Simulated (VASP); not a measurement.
Consider ZnSe (Stilleite), space group F-43m.

It takes space group F-43m (No. 216, cubic). Conventional cell: a = 5.668 Å, b = 5.668 Å, c = 5.668 Å, α = 90.00°, β = 90.00°, γ = 90.00°. Nearest to Se lie 4 Zn at 2.45 Å. Nearest to Zn lie 4 Se at 2.45 Å. Farther neighbours and most contacts between anions are not listed.

```
Se Zn
1.0
     0.00000    2.83380    2.83380
     2.83380    0.00000    2.83380
     2.83380    2.83380    0.00000
Se Zn
1 1
Direct
  0.75000 0.75000 0.75000
  0.00000 0.00000 0.00000
```

Method: LDA; plane waves and PAW (Se_GW, Zn_GW) (VASP 6.6.1). Settings: PAW datasets (Se_GW, Zn_GW), PAW release LDA 64, 6×6×6 k-mesh, ENCUT 350 eV, ISMEAR 0, SIGMA 0.01 eV.

The highest empty bands on the path are converged less tightly, to about 0.1 eV.

Q: What does the calculation give for the electronic bands?

The 18 valence electrons fill 9 bands exactly, which allows a gap. The path shows a direct gap of 1.06 eV (valence top at Γ, conduction bottom at Γ).

The electronic bands at the labelled points (eV, zero at the valence-band top; v1 is the highest filled band, c1 the lowest empty one):

```
          point     v4     v3     v2     v1    c1    c2     c3     c4
              Γ  -6.31   0.00   0.00   0.00  1.06  5.70   5.70   5.70
0.45 of the way  -6.29  -2.69  -1.11  -1.11  3.72  3.99   7.59   7.59
              X  -6.13  -4.83  -2.20  -2.20  2.80  3.33  10.50  11.07
0.55 of the way  -6.06  -4.78  -2.56  -2.50  3.86  4.30   8.80   8.95
              W  -6.01  -4.75  -2.81  -2.70  5.34  5.45   6.80   7.55
0.45 of the way  -6.03  -4.76  -3.02  -2.26  4.30  5.50   7.57   8.17
              K  -6.04  -4.78  -3.13  -1.81  3.43  5.47   8.87   9.15
0.45 of the way  -6.28  -3.66  -2.01  -0.60  3.79  5.99   6.41   6.73
              Γ  -6.31   0.00   0.00   0.00  1.06  5.70   5.70   5.70
0.45 of the way  -6.31  -2.81  -0.42  -0.42  2.56  6.17   6.29   6.29
              L  -6.15  -5.29  -0.87  -0.87  2.36  6.28   6.28   8.34
0.45 of the way  -6.12  -5.07  -2.10  -1.20  3.53  5.68   7.13   8.26
              U  -6.04  -4.78  -3.13  -1.81  3.43  5.47   8.87   9.15
0.45 of the way  -6.03  -4.76  -3.05  -2.14  4.06  5.50   7.83   8.35
              W  -6.01  -4.75  -2.81  -2.70  5.34  5.45   6.80   7.55
0.45 of the way  -6.09  -4.91  -2.60  -1.59  4.26  5.37   7.25   8.70
              L  -6.15  -5.29  -0.87  -0.87  2.36  6.28   6.28   8.34
0.45 of the way  -6.12  -5.07  -2.10  -1.20  3.53  5.68   7.13   8.26
              K  -6.04  -4.78  -3.13  -1.81  3.43  5.47   8.87   9.15
      jump to U  -6.04  -4.78  -3.13  -1.81  3.43  5.47   8.87   9.15
0.45 of the way  -6.09  -4.81  -2.65  -2.08  3.11  4.04   9.68  10.26
              X  -6.13  -4.83  -2.20  -2.20  2.80  3.33  10.50  11.07
```

Of the projections kept (Se, Zn), the largest for each band there; the rest of the weight can lie on other orbitals:

| point | v4 | v3 | v2 | v1 | c1 | c2 | c3 | c4 |
| --- | --- | --- | --- | --- | --- | --- | --- | --- |
| Γ | Zn 1.00 | Se 0.79 | Se 0.79 | Se 0.79 | Zn 0.54 | Zn 0.74 | Zn 0.74 | Zn 0.74 |
| X | Zn 0.97 | Zn 0.65 | Se 0.74 | Se 0.74 | Zn 0.64 | Zn 0.66 | Se 0.81 | Zn 0.51 |
| W | Zn 0.97 | Zn 0.56 | Se 0.65 | Se 0.73 | Se 0.72 | Se 0.53 | Zn 0.67 | Zn 0.52 |
| K | Zn 0.97 | Zn 0.57 | Se 0.68 | Se 0.74 | Zn 0.64 | Se 0.58 | Se 0.66 | Se 0.51 |
| Γ | Zn 1.00 | Se 0.79 | Se 0.79 | Se 0.79 | Zn 0.54 | Zn 0.74 | Zn 0.74 | Zn 0.74 |
| L | Zn 0.98 | Se 0.55 | Se 0.76 | Se 0.76 | Zn 0.65 | Zn 0.64 | Zn 0.64 | Se 0.79 |

Run time: 3.8 s on 8 MPI ranks of AMD EPYC 9R14 (Zen 4), shared host (VASP, SCF and bands, LDA, ZnSe, 2 atoms, k-mesh 6×6×6, cutoff 350 eV).

[Lines on the potential files, build, host, timing and source positions are cut from VASP's logs without a mark.]

[Logs are printed without paths, hosts, clocks, repeated set-up lines and the standing remarks that a program may print on its own settings, such as how far it seeks lower states.]

[Hosts, paths, dates, database ids (printed as entryN), source tags and the programs' standing remarks are cut or masked in the printed files.]

[Pressures printed for these runs are not shown converged in the cutoff: they can be off by several GPa and have the wrong sign.]

[In band tables of VASP the shares of atoms and orbitals are scaled to a sum of 1 inside the atoms' spheres.]
